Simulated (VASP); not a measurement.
# Sn7Os3 (Im-3m) in VASP: single point with PBE

Aim: the single point of Sn7Os3 with PBE.

Everything below comes from runs of VASP 6.6.1. Logs are shortened: lines on timing, memory, paths and dates and some standing lists are left out, and cuts for length are marked.

### 1 The crystal as given

Symmetry: Im-3m, No. 229, cubic system. The conventional cell has a = 9.385 Å, b = 9.385 Å, c = 9.385 Å, α = 90.00°, β = 90.00°, γ = 90.00°. Sn (site symmetry 3m) has 3 Os at 2.71 Å and 4 Sn at 2.93 to 3.00 Å as nearest neighbours. Sn (site symmetry -4m2) is surrounded by 4 Os at 2.79 Å. Around Os (site symmetry 4mm) lie 8 Sn at 2.71 to 2.79 Å and 1 Os at 3.00 Å.

### 2 Single point, PBE

Input file INCAR:

```
SYSTEM = Sn7Os3
PREC = Accurate ; ENCUT = 520
EDIFF = 1E-7 ; ISMEAR = 0
SIGMA = 0.1 ; LREAL = Auto
LASPH = .TRUE. ; NELM = 100
ALGO = Fast ; ISIF = 2
LWAVE = .FALSE. ; LCHARG = .FALSE.
GGA = PE ; NBANDS = 138
```

Input file KPOINTS:

```
regular mesh
0
G
  4 4 4
  0 0 0
```

Input file POSCAR:

```
Sn7Os3
1.0
   -4.6925000000      4.6925000000      4.6925000000
    4.6925000000     -4.6925000000      4.6925000000
    4.6925000000      4.6925000000     -4.6925000000
Sn Os
14 6
Direct
    0.3200000000      0.3200000000      0.3200000000
    0.3200000000      0.0000000000      0.0000000000
    0.0000000000      0.0000000000      0.6800000000
    0.0000000000      0.3200000000      0.0000000000
    0.6800000000      0.0000000000      0.0000000000
    0.6800000000      0.6800000000      0.6800000000
    0.0000000000      0.6800000000      0.0000000000
    0.0000000000      0.0000000000      0.3200000000
    0.5000000000      0.7500000000      0.2500000000
    0.7500000000      0.5000000000      0.2500000000
    0.5000000000      0.2500000000      0.7500000000
    0.2500000000      0.5000000000      0.7500000000
    0.2500000000      0.7500000000      0.5000000000
    0.7500000000      0.2500000000      0.5000000000
    0.0000000000      0.3400000000      0.3400000000
    0.3400000000      0.0000000000      0.3400000000
    0.0000000000      0.6600000000      0.6600000000
    0.6600000000      0.0000000000      0.6600000000
    0.3400000000      0.3400000000      0.0000000000
    0.6600000000      0.6600000000      0.0000000000
```

Potentials or basis: VASP PAW PBE potentials, release 64 (Sn_d, Os).

The run is started by

```bash
> cat potpaw_PBE.64/Sn_d/POTCAR potpaw_PBE.64/Os/POTCAR > POTCAR
> mpirun -np 1 vasp_std > vasp.out
```

OUTCAR:

```text
SYSTEM = Sn7Os3
   PREC = Accurate
   ENCUT = 520
   EDIFF = 1E-7
   ISMEAR = 0
   LREAL = Auto
   LASPH = .TRUE.
   NELM = 100
   ISIF = 2
   GGA = PE

 ion  position               nearest neighbor table
   1  0.320  0.320  0.320-  15 2.71  16 2.71  19 2.71   6 2.93   4 3.00   2 3.00   8 3.00  12 3.63
                            11 3.63  14 3.63   9 3.63  10 3.63  13 3.63
   2  0.320  0.000  0.000-  17 2.71  16 2.71  19 2.71   5 2.93   3 3.00   1 3.00   7 3.00  14 3.63
                             9 3.63  10 3.63  11 3.63  13 3.63  12 3.63
   3  0.000  0.000  0.680-  17 2.71  18 2.71  19 2.71   8 2.93   4 3.00   6 3.00   2 3.00  10 3.63
                             9 3.63  12 3.63  13 3.63  14 3.63  11 3.63
   4  0.000  0.320  0.000-  18 2.71  15 2.71  19 2.71   7 2.93   3 3.00   5 3.00   1 3.00  13 3.63
                             9 3.63  10 3.63  12 3.63  14 3.63  11 3.63
   5  0.680  0.000  0.000-  15 2.71  18 2.71  20 2.71   2 2.93   4 3.00   6 3.00   8 3.00  11 3.63
                             9 3.63  13 3.63  12 3.63  14 3.63  10 3.63
   6  0.680  0.680  0.680-  17 2.71  18 2.71  20 2.71   1 2.93   3 3.00   5 3.00   7 3.00  10 3.63
                             9 3.63  14 3.63  11 3.63  12 3.63  13 3.63
   7  0.000  0.680  0.000-  16 2.71  17 2.71  20 2.71   4 2.93   2 3.00   6 3.00   8 3.00  12 3.63
                            10 3.63  14 3.63  11 3.63  13 3.63   9 3.63
   8  0.000  0.000  0.320-  15 2.71  16 2.71  20 2.71   3 2.93   1 3.00   5 3.00   7 3.00  12 3.63
                            11 3.63  14 3.63  13 3.63  10 3.63   9 3.63
   9  0.500  0.750  0.250-  16 2.79  18 2.79  19 2.79  20 2.79  10 3.32  13 3.32  12 3.32  14 3.32
[... 9 lines left out ...]
  14  0.750  0.250  0.500-  15 2.79  16 2.79  17 2.79  18 2.79  10 3.32  11 3.32  12 3.32   9 3.32
                             2 3.63   7 3.63   4 3.63   6 3.63   5 3.63   1 3.63   3 3.63   8 3.63
  15  0.000  0.340  0.340-   5 2.71   4 2.71   1 2.71   8 2.71  10 2.79  12 2.79  13 2.79  14 2.79
                            17 3.00
  16  0.340  0.000  0.340-   7 2.71   2 2.71   1 2.71   8 2.71   9 2.79  11 2.79  13 2.79  14 2.79
                            18 3.00
  17  0.000  0.660  0.660-   2 2.71   3 2.71   6 2.71   7 2.71  10 2.79  12 2.79  13 2.79  14 2.79
                            15 3.00
  18  0.660  0.000  0.660-   4 2.71   3 2.71   5 2.71   6 2.71   9 2.79  11 2.79  13 2.79  14 2.79
                            16 3.00
  19  0.340  0.340  0.000-   1 2.71   2 2.71   3 2.71   4 2.71   9 2.79  10 2.79  11 2.79  12 2.79
                            20 3.00
  20  0.660  0.660  0.000-   5 2.71   6 2.71   7 2.71   8 2.71   9 2.79  10 2.79  11 2.79  12 2.79
                            19 3.00

  LATTYP: Found a body centered cubic cell.
 ALAT       =     9.3850000000

  Lattice vectors:

 A1 = (  -4.6925000000,   4.6925000000,   4.6925000000)
 A2 = (   4.6925000000,  -4.6925000000,   4.6925000000)
 A3 = (   4.6925000000,   4.6925000000,  -4.6925000000)

Analysis of symmetry for initial positions (statically):
=====================================================================
 Subroutine PRICEL returns:
 Original cell was already a primitive cell.

 Routine SETGRP: Setting up the symmetry group for a
 body centered cubic supercell.

 Subroutine GETGRP returns: Found 48 space group operations
 (whereof 48 operations were pure point group operations)
 out of a pool of 48 trial point group operations.

The static configuration has the point symmetry O_h .

Analysis of symmetry for dynamics (positions and initial velocities):
=====================================================================
 Subroutine PRICEL returns:
 Original cell was already a primitive cell.

 Routine SETGRP: Setting up the symmetry group for a
 body centered cubic supercell.

 Subroutine GETGRP returns: Found 48 space group operations
 (whereof 48 operations were pure point group operations)
 out of a pool of 48 trial point group operations.

The dynamic configuration has the point symmetry O_h .

 Subroutine INISYM returns: Found 48 space group operations
 (whereof 48 operations are pure point group operations),
 and found     1 'primitive' translations

----------------------------------------------------------------------------------------

                                     Primitive cell

  volume of cell :     413.3071

  direct lattice vectors                    reciprocal lattice vectors
    -4.692500000  4.692500000  4.692500000     0.000000000  0.106553010  0.106553010
     4.692500000 -4.692500000  4.692500000     0.106553010  0.000000000  0.106553010
     4.692500000  4.692500000 -4.692500000     0.106553010  0.106553010  0.000000000

  length of vectors
     8.127648415  8.127648415  8.127648415     0.150688712  0.150688712  0.150688712

  position of ions in fractional coordinates (direct lattice)
     0.320000000  0.320000000  0.320000000
[... 56 lines left out ...]
     0.026638253  0.026638253  0.000000000     0.000000000  0.000000000  0.250000000

  Length of vectors
     0.037672178  0.037672178  0.037672178

  Shift w.r.t. Gamma in fractional coordinates (k-lattice)
     0.000000000  0.000000000  0.000000000

 Subroutine IBZKPT returns following result:
 ===========================================

 Found      8 irreducible k-points:

 Following reciprocal coordinates:
            Coordinates               Weight
  0.000000  0.000000  0.000000      1.000000
  0.250000  0.000000  0.000000     12.000000
  0.500000  0.000000  0.000000      6.000000
  0.250000  0.250000  0.000000     24.000000
  0.250000  0.250000  0.250000      2.000000
 -0.250000  0.250000  0.250000      6.000000
  0.500000  0.500000  0.250000     12.000000
  0.500000  0.500000  0.500000      1.000000
   k-points           NKPTS =      8   k-points in BZ     NKDIM =      8   number of bands    NBANDS=    138
   number of dos      NEDOS =    301   number of ions     NIONS =     20
   total plane-waves  NPLWV = 216000
   dimension x,y,z NGX =    60 NGY =   60 NGZ =   60
   dimension x,y,z NGXF=   120 NGYF=  120 NGZF=  120
   ions per type =              14   6
   NGX,Y,Z   is equivalent  to a cutoff of  12.27, 12.27, 12.27 a.u.
   NGXF,Y,Z  is equivalent  to a cutoff of  24.55, 24.55, 24.55 a.u.
 SYSTEM =  Sn7Os3
   PREC   = accura    normal or accurate (medium, high low for compatibility)
   ISTART =      0    job   : 0-new  1-cont  2-samecut
   ICHARG =      2    charge: 1-file 2-atom 10-const
   ISPIN  =      1    spin polarized calculation?
   LNONCOLLINEAR =      F non collinear calculations
   LSORBIT =      F    spin-orbit coupling
   LASPH  =      T    aspherical Exc in radial PAW
   ENCUT  =  520.0 eV  38.22 Ry    6.18 a.u.  15.11 15.11 15.11*2*pi/ulx,y,z
   NELM   =    100;   NELMIN=  2; NELMDL= -5     # of ELM steps
   EDIFF  = 0.1E-06   stopping-criterion for ELM
   LREAL  =      T    real-space projection
   EDIFFG = 0.1E-05   stopping-criterion for IOM
   NSW    =      0    number of steps for IOM
   IBRION =     -1    ionic relax: 0-MD 1-quasi-New 2-CG
   NFREE  =      0    steps in history (QN), initial steepest desc. (CG)
   ISIF   =      2    stress and relaxation
   ISYM   =      2    0-nonsym 1-usesym 2-fastsym
   POTIM  = 0.5000    time-step for ionic-motion
   TEBEG  =    0.0;   TEEND  =   0.0 temperature during run
   PSTRESS=    0.0 pullay stress
   NELECT =     244.0000    total number of electrons
   NUPDOWN=      -1.0000    fix difference up-down
   EMIN   =  10.00;   EMAX   =-10.00  energy-range for DOS
   EFERMI =   0.00;   METHOD = LEGACY
   ISMEAR =     0;   SIGMA  =   0.10  broadening in eV -4-tet -1-fermi 0-gaus
   EFERMI_NEDOS =   21; number of points for ismear=-14 and -15
   IALGO  =     68    algorithm
   IMIX   =      4    mixing-type and parameters
     AMIX     =   0.40;   BMIX     =  1.00
     AMIX_MAG =   1.60;   BMIX_MAG =  1.00
  volume/ion in A,a.u.               =      20.67       139.46
  Fermi-wavevector in a.u.,A,eV,Ry     =   1.373348  2.595251 25.661728  1.886084
  Thomas-Fermi vector in A             =   2.498873
   LORBIT       =      0    0 simple, 1 ext, 2 COOP (PROOUT), +10 PAW based schemes
   GGA     = PE    functional components
   LHFCALC =     F    Hartree Fock is set to
   AEXX    =    0.0000 exact exchange contribution
   IVDW    =     0    specifies the selected vdW correction
   LEPSILON=     F    determine dielectric tensor
   LRPA    =     F    only Hartree local field effects (RPA)
 non-spin polarized calculation
 RMM-DIIS sequential band-by-band and
 Gauss-broadening in eV      SIGMA  =   0.10
  energy-cutoff  :      520.00
  volume of cell :      413.31
 maximum number of plane-waves:     11148
   NGX = 31   NGY = 31   NGZ = 31

 number of electron     243.9999940 magnetization

 Free energy of the ion-electron system (eV)
  ---------------------------------------------------
  ext. energy  EPLUGINS =         0.00000000
  ---------------------------------------------------
  free energy    TOTEN  =      -120.45662578 eV

  energy without entropy =     -120.41881895  energy(sigma->0) =     -120.43772237

 E-fermi :   9.1700     XC(G=0): -11.6155

 val. band max:        9.1175680262   @ k =   0.5000   0.5000   0.5000
 cond. band min:       9.2122229420   @ k =   0.2500   0.0000   0.0000
 fundamental gap:      0.0946549158
 Fermi energy:         9.1700174716

 k-point     1 :       0.0000    0.0000    0.0000
  band No.  band energies     occupation
      1     -12.0883      2.00000
      2     -12.0794      2.00000
      3     -12.0794      2.00000
      4     -12.0789      2.00000
      5     -12.0789      2.00000
      6     -12.0789      2.00000
[... 1085 lines left out ...]
    133      11.4703      0.00000
    134      11.7401      0.00000
 [bands above 134 left out]

------------------------ aborting loop because EDIFF is reached ----------------------------------------

  FORCE on cell =-STRESS in cart. coord.  units (eV):
  Direction    XX          YY          ZZ          XY          YZ          ZX
  --------------------------------------------------------------------------------------
  -------------------------------------------------------------------------------------
  Total       14.1504673     14.1504673     14.1504673     -0.0000000     -0.0000000      0.0000000
  in kB       54.8540286     54.8540286     54.8540286     -0.0000000     -0.0000000      0.0000000
  external PRESSURE =      54.8540286 kB  Pullay stress =       0.0000000 kB

 VOLUME and BASIS-vectors are now :
 -----------------------------------------------------------------------------
  energy-cutoff  :      520.00
  volume of cell :      413.31
      direct lattice vectors                 reciprocal lattice vectors
    -4.692500000  4.692500000  4.692500000     0.000000000  0.106553010  0.106553010
     4.692500000 -4.692500000  4.692500000     0.106553010  0.000000000  0.106553010
     4.692500000  4.692500000 -4.692500000     0.106553010  0.106553010  0.000000000

 POSITION                                       TOTAL-FORCE (eV/Angst)
 -----------------------------------------------------------------------------------
      1.50160      1.50160      1.50160         0.232377      0.232377      0.232377
     -1.50160      1.50160      1.50160        -0.232377      0.232377      0.232377
      3.19090      3.19090     -3.19090        -0.232377     -0.232377      0.232377
      1.50160     -1.50160      1.50160         0.232377     -0.232377      0.232377
     -3.19090      3.19090      3.19090         0.232377     -0.232377     -0.232377
      3.19090      3.19090      3.19090        -0.232377     -0.232377     -0.232377
[... 12 lines left out ...]
      0.00000      0.00000      3.19090         0.000000     -0.000000      0.777541
      0.00000      0.00000      6.19410         0.000000     -0.000000     -0.777541
 -----------------------------------------------------------------------------------
    total drift:                               -0.000000      0.000000     -0.000000

  FREE ENERGIE OF THE ION-ELECTRON SYSTEM (eV)
  ---------------------------------------------------
  free  energy   TOTEN  =      -120.4566257822 eV

  energy  without entropy=     -120.4188189505  energy(sigma->0) =     -120.43772237
```

Run time: 12 min. Hardware: 1 thread of Intel Xeon 6975P-C (Granite Rapids), shared host; peak memory 0.65 GiB.

What came out:

| Property | Result |
| --- | --- |
| Free energy | -120.4566 eV |
| Pressure | 5.5 GPa |
| Largest force | 0.778 eV/Å |
| Band gap on the k mesh | none (metal or under the smearing width) |

Forces in eV/Å, atoms in the order of the input:
```
Sn   0.232  0.232  0.232
Sn  -0.232  0.232  0.232
Sn  -0.232 -0.232  0.232
Sn   0.232 -0.232  0.232
Sn   0.232 -0.232 -0.232
Sn  -0.232 -0.232 -0.232
Sn  -0.232  0.232 -0.232
Sn   0.232  0.232 -0.232
Sn   0.000  0.000  0.000
Sn   0.000  0.000  0.000
Sn   0.000  0.000  0.000
Sn   0.000  0.000  0.000
Sn   0.000  0.000  0.000
Sn   0.000  0.000  0.000
Os   0.778  0.000  0.000
Os   0.000  0.778  0.000
Os  -0.778  0.000  0.000
Os   0.000 -0.778  0.000
Os   0.000  0.000  0.778
Os   0.000  0.000 -0.778
```
